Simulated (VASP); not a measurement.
# K8Ta8O23 (a cell with a defect) in VASP: a series of runs

Runs on K8Ta8O23 (a cell with a defect). Level: HSE06. Tasks: single point.

Program: VASP 6.6.1. These are calculated values, not measurements. Logs are shortened: lines on timing, memory, paths and dates and some standing lists are left out, and cuts for length are marked.

### 1 The cell of the first run

The cell holds a defect, 39 atoms: a = 8.049 Å, b = 8.049 Å, c = 8.049 Å, α = 90.00°, β = 90.00°, γ = 90.00°.

### 2 Single point, HSE06

File POSCAR:

```
K8Ta8O23
1.0
    8.0487611800      0.0000000000      0.0000000000
    0.0000000000      8.0487611800      0.0000000000
    0.0000000000      0.0000000000      8.0487611800
K Ta O
8 8 23
Direct
    0.2408698100      0.2464679700      0.2460335900
    0.2432062700      0.2487898500      0.7630111100
    0.2437177500      0.7640342700      0.2482323100
    0.2462411900      0.7576682500      0.7568012800
    0.7392401100      0.2510456600      0.2501970300
    0.7436740700      0.2515972200      0.7646881100
    0.7434045600      0.7653716300      0.2507273700
    0.7468016800      0.7625260600      0.7621532100
   -0.0159085000      0.0169043900      0.0163110300
   -0.0129540600      0.0218179400      0.5137514100
   -0.0131469200      0.5144865900      0.0213156300
   -0.0226554300      0.5134735600      0.5129100500
    0.4837787400      0.0159420900      0.0148911400
    0.4812466700      0.0222261500      0.5123682400
    0.4803164800      0.5128951600      0.0216725400
    0.5137504400      0.5141649900      0.5130655000
    0.0058769300      0.2470662100     -0.0131611000
    0.0065085900     -0.0123294800      0.2466187200
    0.2537195900     -0.0111980100     -0.0115291400
    0.0218074000      0.2563116100      0.4920829400
    0.0058966500     -0.0118999900      0.7413947000
    0.2512249800     -0.0087038700      0.4895815200
    0.0053668300      0.7420435000     -0.0127358400
    0.0212293000      0.4924269200      0.2558383800
    0.2500569600      0.4895696400     -0.0091612200
    0.0250874900      0.7375303200      0.4918913400
    0.0244636500      0.4922389400      0.7370558200
    0.4719122100      0.2574001300      0.4866918200
    0.5111939800      0.2471401200     -0.0099955300
    0.5119987500     -0.0082379900      0.2457222500
    0.7544553100     -0.0103816300     -0.0105105400
    0.5127462200     -0.0076544600      0.7406577500
    0.7530567700     -0.0080395900      0.4873719300
    0.5116087300      0.7411342700     -0.0093276100
    0.4691180000      0.4893302600      0.2566709100
    0.7524439100      0.4879497900     -0.0080723700
    0.4685164500      0.7372262500      0.4856614600
    0.4649146500      0.4881637200      0.7351414900
    0.7457342400      0.5080334200      0.5082648900
```

File INCAR.step1:

```
ALGO = Normal
EDIFF = 1E-5
ENCUT = 520
GGA = PE
ISIF = 2
ISMEAR = 0
LASPH = True
LREAL = Auto
LUSENCCL = False
LWAVE = True
NBANDS = 174
NELECT = 296.0
NELM = 60
PREC = Accurate
SIGMA = 0.01
```

File INCAR.step2:

```
ALGO = Normal
EDIFF = 1E-6
ENCUT = 520
GGA = PE
HFSCREEN = 0.2079
ISIF = 2
ISMEAR = 0
ISTART = 1
LASPH = True
LCHARG = True
LELF = True
LHFCALC = True
LREAL = Auto
LUSENCCL = False
LVHAR = True
LWAVE = False
NBANDS = 174
NELECT = 296.0
NELM = 60
PREC = Accurate
PRECFOCK = Fast
SIGMA = 0.01
```

File KPOINTS:

```
k-points
0
Gamma
  1 1 1
```

Potentials or basis: VASP PAW PBE potentials, release 64 (K_sv, Ta_pv, O).

On the command line:

```sh
cat potpaw_PBE.64/K_sv/POTCAR potpaw_PBE.64/Ta_pv/POTCAR potpaw_PBE.64/O/POTCAR > POTCAR
cp INCAR.step1 INCAR
mpirun -np 1 vasp_gam > vasp.out
cp INCAR.step2 INCAR
mpirun -np 1 vasp_gam > vasp.out
```

OUTCAR:

```text
EDIFF = 1E-6
   ENCUT = 520
   GGA = PE
   HFSCREEN = 0.2079
   ISIF = 2
   ISMEAR = 0
   ISTART = 1
   LASPH = True
   LHFCALC = True
   LREAL = Auto
   NELECT = 296.0
   NELM = 60
   PREC = Accurate
   PRECFOCK = Fast

 ion  position               nearest neighbor table
   1  0.241  0.246  0.246-  20 2.65  24 2.66  35 2.68  28 2.69  18 2.81  17 2.82  25 2.84  22 2.84
                            13 3.28   9 3.33  15 3.40  14 3.41  10 3.48  11 3.48  12 3.71
   2  0.243  0.249  0.763-  17 2.63  38 2.64  27 2.64  25 2.67  19 2.77  20 2.82  29 2.83  21 2.84
                            28 2.89  14 3.33  13 3.37  10 3.41   9 3.46  15 3.53  11 3.63  12 3.63
   3  0.244  0.764  0.248-  18 2.62  37 2.64  26 2.64  22 2.67  19 2.77  24 2.83  30 2.83  23 2.85
                            35 2.86  15 3.32  13 3.37  11 3.41   9 3.46  14 3.53  10 3.62  12 3.63
   4  0.246  0.758  0.757-  19 2.63  21 2.68  23 2.69  26 2.78  27 2.79  38 2.80  37 2.83  34 2.85
                            22 2.86  32 2.86  25 2.86  15 3.46  14 3.46  13 3.51  16 3.51  12 3.52
   5  0.739  0.251  0.250-  30 2.78  29 2.78  36 2.82  33 2.83  28 2.87   9 3.31  13 3.38  11 3.44
                            10 3.45  14 3.49  15 3.49  16 3.50  12 3.55
   6  0.744  0.252  0.765-  29 2.61  36 2.64  17 2.77  31 2.78  32 2.80  10 3.37   9 3.38  16 3.46
                            14 3.46  13 3.47  12 3.48  11 3.55  15 3.63
   7  0.743  0.765  0.251-  30 2.61  33 2.64  31 2.77  18 2.77  34 2.81  11 3.37   9 3.38  16 3.46
                            15 3.47  13 3.47  12 3.48  10 3.55  14 3.63
   8  0.747  0.763  0.762-  31 2.59  34 2.65  32 2.65  23 2.76  21 2.77  33 2.88  36 2.88  12 3.39
                            16 3.40   9 3.47  11 3.47  10 3.48  13 3.57  14 3.60  15 3.61
   9  0.984  0.017  0.016-  31 1.87  17 1.88  18 1.88  19 2.19  23 2.23  21 2.23   5 3.31   1 3.33
                             7 3.38   6 3.38   2 3.46   3 3.46   8 3.47   4 3.63
  10  0.987  0.022  0.514-  21 1.86  33 1.91  20 1.92  22 2.15  18 2.17  26 2.32   6 3.37   2 3.41
                             5 3.45   1 3.48   8 3.48   7 3.55   4 3.56   3 3.62
  11  0.987  0.514  0.021-  23 1.86  36 1.91  24 1.92  25 2.14  17 2.18  27 2.31   7 3.37   3 3.41
                             5 3.44   8 3.47   1 3.48   6 3.55   4 3.57   2 3.63
  12  0.977  0.513  0.513-  27 1.85  26 1.85  39 1.87  24 2.11  20 2.11   8 3.39   6 3.48   7 3.48
                             4 3.52   5 3.55   2 3.63   3 3.63   1 3.71
  13  0.484  0.016  0.015-  19 1.88  30 1.88  29 1.88  31 2.20  32 2.23  34 2.23   1 3.28   3 3.37
                             2 3.37   5 3.38   6 3.47   7 3.47   4 3.51   8 3.57
  14  0.481  0.022  0.512-  32 1.87  22 1.88  28 1.91  30 2.17  33 2.21  37 2.31   2 3.33   1 3.41
                             4 3.46   6 3.46   5 3.49   3 3.53   8 3.60   7 3.63
  15  0.480  0.513  0.022-  34 1.87  25 1.88  35 1.90  29 2.17  36 2.21  38 2.32   3 3.32   1 3.40
                             4 3.46   7 3.47   5 3.49   2 3.53   8 3.61   6 3.63
  16  0.514  0.514  0.513-  38 1.84  37 1.85  39 1.87  35 2.10  28 2.10   8 3.40   7 3.46   6 3.46
                             5 3.50   4 3.51   3 3.65   2 3.65
  17  0.006  0.247  0.987-   9 1.88  11 2.18   2 2.63   6 2.77   1 2.82
  18  0.007  0.988  0.247-   9 1.88  10 2.17   3 2.62   7 2.77   1 2.81
  19  0.254  0.989  0.988-  13 1.88   9 2.19   4 2.63   3 2.77   2 2.77
  20  0.022  0.256  0.492-  10 1.92  12 2.11   1 2.65   2 2.82
  21  0.006  0.988  0.741-  10 1.86   9 2.23   4 2.68   8 2.77   2 2.84
  22  0.251  0.991  0.490-  14 1.88  10 2.15   3 2.67   1 2.84   4 2.86
  23  0.005  0.742  0.987-  11 1.86   9 2.23   4 2.69   8 2.76   3 2.85
  24  0.021  0.492  0.256-  11 1.92  12 2.11   1 2.66   3 2.83
  25  0.250  0.490  0.991-  15 1.88  11 2.14   2 2.67   1 2.84   4 2.86
  26  0.025  0.738  0.492-  12 1.85  10 2.32   3 2.64   4 2.78
  27  0.024  0.492  0.737-  12 1.85  11 2.31   2 2.64   4 2.79
  28  0.472  0.257  0.487-  14 1.91  16 2.10   1 2.69   5 2.87   2 2.89
  29  0.511  0.247  0.990-  13 1.88  15 2.17   6 2.61   5 2.78   2 2.83
  30  0.512  0.992  0.246-  13 1.88  14 2.17   7 2.61   5 2.78   3 2.83
  31  0.754  0.990  0.989-   9 1.87  13 2.20   8 2.59   7 2.77   6 2.78
  32  0.513  0.992  0.741-  14 1.87  13 2.23   8 2.65   6 2.80   4 2.86
  33  0.753  0.992  0.487-  10 1.91  14 2.21   7 2.64   5 2.83   8 2.88
  34  0.512  0.741  0.991-  15 1.87  13 2.23   8 2.65   7 2.81   4 2.85
  35  0.469  0.489  0.257-  15 1.90  16 2.10   1 2.68   3 2.86
  36  0.752  0.488  0.992-  11 1.91  15 2.21   6 2.64   5 2.82   8 2.88
  37  0.469  0.737  0.486-  16 1.85  14 2.31   3 2.64   4 2.83
  38  0.465  0.488  0.735-  16 1.84  15 2.32   2 2.64   4 2.80
  39  0.746  0.508  0.508-  12 1.87  16 1.87

  LATTYP: Found a simple cubic cell.
 ALAT       =     8.0487611800

  Lattice vectors:

 A1 = (   8.0487611800,   0.0000000000,   0.0000000000)
 A2 = (   0.0000000000,   8.0487611800,   0.0000000000)
 A3 = (   0.0000000000,   0.0000000000,   8.0487611800)

Analysis of symmetry for initial positions (statically):
=====================================================================
 Subroutine PRICEL returns:
 Original cell was already a primitive cell.

 Routine SETGRP: Setting up the symmetry group for a
 simple cubic supercell.

 Subroutine GETGRP returns: Found  1 space group operations
 (whereof  1 operations were pure point group operations)
[... 138 lines left out ...]
     0.000000000  0.000000000  0.000000000

 Subroutine IBZKPT returns following result:
 ===========================================

 Found      1 irreducible k-points:

 Following reciprocal coordinates:
            Coordinates               Weight
  0.000000  0.000000  0.000000      1.000000
   k-points           NKPTS =      1   k-points in BZ     NKDIM =      1   number of bands    NBANDS=    174
   number of dos      NEDOS =    301   number of ions     NIONS =     39
   total plane-waves  NPLWV = 216000
   dimension x,y,z NGX =    60 NGY =   60 NGZ =   60
   dimension x,y,z NGXF=   120 NGYF=  120 NGZF=  120
   ions per type =               8   8  23
   NGX,Y,Z   is equivalent  to a cutoff of  12.39, 12.39, 12.39 a.u.
   NGXF,Y,Z  is equivalent  to a cutoff of  24.79, 24.79, 24.79 a.u.
 SYSTEM =  unknown system
   PREC   = accura    normal or accurate (medium, high low for compatibility)
   ISTART =      1    job   : 0-new  1-cont  2-samecut
   ICHARG =      0    charge: 1-file 2-atom 10-const
   ISPIN  =      1    spin polarized calculation?
   LNONCOLLINEAR =      F non collinear calculations
   LSORBIT =      F    spin-orbit coupling
   LASPH  =      T    aspherical Exc in radial PAW
   ENCUT  =  520.0 eV  38.22 Ry    6.18 a.u.  14.97 14.97 14.97*2*pi/ulx,y,z
   NELM   =     60;   NELMIN=  2; NELMDL=  0     # of ELM steps
   EDIFF  = 0.1E-05   stopping-criterion for ELM
   LREAL  =      T    real-space projection
   EDIFFG = 0.1E-04   stopping-criterion for IOM
   NSW    =      0    number of steps for IOM
   IBRION =     -1    ionic relax: 0-MD 1-quasi-New 2-CG
   NFREE  =      0    steps in history (QN), initial steepest desc. (CG)
   ISIF   =      2    stress and relaxation
   ISYM   =      3    0-nonsym 1-usesym 2-fastsym
   POTIM  = 0.5000    time-step for ionic-motion
   TEBEG  =    0.0;   TEEND  =   0.0 temperature during run
   PSTRESS=    0.0 pullay stress
   NELECT =     296.0000    total number of electrons
   NUPDOWN=      -1.0000    fix difference up-down
   EMIN   =  10.00;   EMAX   =-10.00  energy-range for DOS
   EFERMI =   0.00;   METHOD = LEGACY
   ISMEAR =     0;   SIGMA  =   0.01  broadening in eV -4-tet -1-fermi 0-gaus
   EFERMI_NEDOS =   21; number of points for ismear=-14 and -15
   IALGO  =     38    algorithm
   IMIX   =      1    mixing-type and parameters
     AMIX     =   0.40;   BMIX     =  1.00
     AMIX_MAG =   1.60;   BMIX_MAG =  1.00
  volume/ion in A,a.u.               =      13.37        90.22
  Fermi-wavevector in a.u.,A,eV,Ry     =   1.355532  2.561584 25.000247  1.837466
  Thomas-Fermi vector in A             =   2.482611
   LORBIT       =      0    0 simple, 1 ext, 2 COOP (PROOUT), +10 PAW based schemes
   GGA     = PE    functional components
   LHFCALC =     T    Hartree Fock is set to
   PRECFOCK=fast      Normal, Fast or Accurate (Low or Medium for compatibility)
   ENCUT4O =  -1.0   cutoff for four orbital integrals eV
   NKREDX  =     1    reduce k-point grid by
   NKREDY  =     1    reduce k-point grid by
   NKREDZ  =     1    reduce k-point grid by
   AEXX    =    0.2500 exact exchange contribution
   HFSCREEN=    0.2079 screening length (either q_TF or 0.3 A-1)
   HFSCREENC=   0.2079 screening length for correlation (either q_TF or 0.3 A-1)
   ENCUTFOCK=  -1.0 apply spherical cutoff to Coloumb kernel
   IVDW    =     0    specifies the selected vdW correction
   LEPSILON=     F    determine dielectric tensor
   LRPA    =     F    only Hartree local field effects (RPA)
 non-spin polarized calculation
 Gauss-broadening in eV      SIGMA  =   0.01
  energy-cutoff  :      520.00
  volume of cell :      521.42
 maximum number of plane-waves:      6975
 NGX is ok and might be reduce to    60
  NGX = 30; NGY = 30; NGZ = 30

 number of electron     296.0000006 magnetization

 Free energy of the ion-electron system (eV)
  ---------------------------------------------------
  ext. energy  EPLUGINS =         0.00000000
  ---------------------------------------------------
  free energy    TOTEN  =      -387.47730650 eV

  energy without entropy =     -387.47730650  energy(sigma->0) =     -387.47730650

 E-fermi :   0.5217     XC(G=0):  -8.6772

 val. band max:        0.4523444261   @ k =   0.0000   0.0000   0.0000
 cond. band min:       4.6678476051   @ k =   0.0000   0.0000   0.0000
 fundamental gap:      4.2155031790
 Fermi energy:         0.5217174087

 k-point     1 :       0.0000    0.0000    0.0000
  band No.  band energies     occupation
      1     -36.2245      2.00000
      2     -36.0785      2.00000
      3     -35.8232      2.00000
      4     -35.8113      2.00000
      5     -35.8024      2.00000
      6     -35.7822      2.00000
[... 152 lines left out ...]
    159       6.7960      0.00000
    160       6.9704      0.00000
 [bands above 160 left out]

------------------------ aborting loop because EDIFF is reached ----------------------------------------

  FORCE on cell =-STRESS in cart. coord.  units (eV):
  Direction    XX          YY          ZZ          XY          YZ          ZX
  --------------------------------------------------------------------------------------
  -------------------------------------------------------------------------------------
  Total      -12.7497948    -22.2354726    -22.0695451     -2.1486816      3.3745103     -2.1024028
  in kB      -39.1765920    -68.3234554    -67.8136062     -6.6023042     10.3689364     -6.4601021
  external PRESSURE =     -58.4378845 kB  Pullay stress =       0.0000000 kB

 VOLUME and BASIS-vectors are now :
 -----------------------------------------------------------------------------
  energy-cutoff  :      520.00
  volume of cell :      521.42
      direct lattice vectors                 reciprocal lattice vectors
     8.048761180  0.000000000  0.000000000     0.124242722  0.000000000  0.000000000
     0.000000000  8.048761180  0.000000000     0.000000000  0.124242722  0.000000000
     0.000000000  0.000000000  8.048761180     0.000000000  0.000000000  0.124242722

 POSITION                                       TOTAL-FORCE (eV/Angst)
 -----------------------------------------------------------------------------------
      1.93870      1.98376      1.98027         0.003974     -0.008854     -0.011623
      1.95751      2.00245      6.14129         0.002766     -0.016866     -0.002354
      1.96163      6.14953      1.99796        -0.004441      0.001895     -0.017470
      1.98194      6.09829      6.09131        -0.009548      0.009599      0.011959
      5.94997      2.02061      2.01378         0.006427     -0.015672     -0.016421
      5.98565      2.02505      6.15479        -0.000957     -0.011902      0.011086
[... 31 lines left out ...]
      3.74199      3.92911      5.91698         0.170504      0.117015     -0.367045
      6.00224      4.08904      4.09090        -0.044190      0.014164      0.005298
 -----------------------------------------------------------------------------------
    total drift:                               -0.013612      0.072234      0.082013

  FREE ENERGIE OF THE ION-ELECTRON SYSTEM (eV)
  ---------------------------------------------------
  free  energy   TOTEN  =      -387.4773064955 eV

  energy  without entropy=     -387.4773064955  energy(sigma->0) =     -387.47730650
```

It took 2.3 min on 1 × NVIDIA H100 80GB with 1 thread of AMD EPYC 7R13 (Zen 3), shared host; peak memory 1.4 GiB.

What came out:

```
Free energy   : -387.4773 eV
Largest force : 0.421 eV/Å
```

Forces in eV/Å, atoms in the order of the input:
```
K    0.004 -0.009 -0.012
K    0.003 -0.017 -0.002
K   -0.004  0.002 -0.017
K   -0.010  0.010  0.012
K    0.006 -0.016 -0.016
K   -0.001 -0.012  0.011
K    0.001  0.008 -0.013
K    0.001  0.017  0.014
Ta  -0.044 -0.043 -0.043
Ta   0.091 -0.111  0.103
Ta   0.086  0.101 -0.107
Ta   0.000  0.121  0.134
Ta   0.008 -0.021 -0.018
Ta  -0.181 -0.044  0.050
Ta  -0.180  0.054 -0.041
Ta   0.060  0.088  0.085
O   -0.123 -0.230  0.181
O   -0.122  0.179 -0.226
O    0.259  0.147  0.141
O   -0.191 -0.104  0.088
O   -0.107  0.174 -0.313
O    0.216  0.144  0.107
O   -0.099 -0.318  0.177
O   -0.191  0.096 -0.109
O    0.214  0.110  0.142
O   -0.170 -0.363  0.073
O   -0.166  0.079 -0.367
O    0.104 -0.128  0.130
O   -0.135 -0.205  0.157
O   -0.140  0.152 -0.214
O    0.247  0.140  0.134
O   -0.140  0.142 -0.288
O    0.223  0.163  0.108
O   -0.138 -0.293  0.149
O    0.123  0.116 -0.128
O    0.221  0.108  0.154
O    0.146 -0.368  0.129
O    0.171  0.117 -0.367
O   -0.044  0.014  0.005
```

Caveat: the k points lie up to 0.78 Å⁻¹ apart; the cell carries a net charge on a neutralising background, which shifts energy and pressure; the cell is charged against a uniform background, so pressure and absolute levels hang on convention; the PAW data sets were made with another functional, which shifts forces and pressure a little; spin-orbit coupling is left out, which moves the levels of the heavy elements.

(Part 1 of 2 ends here.)
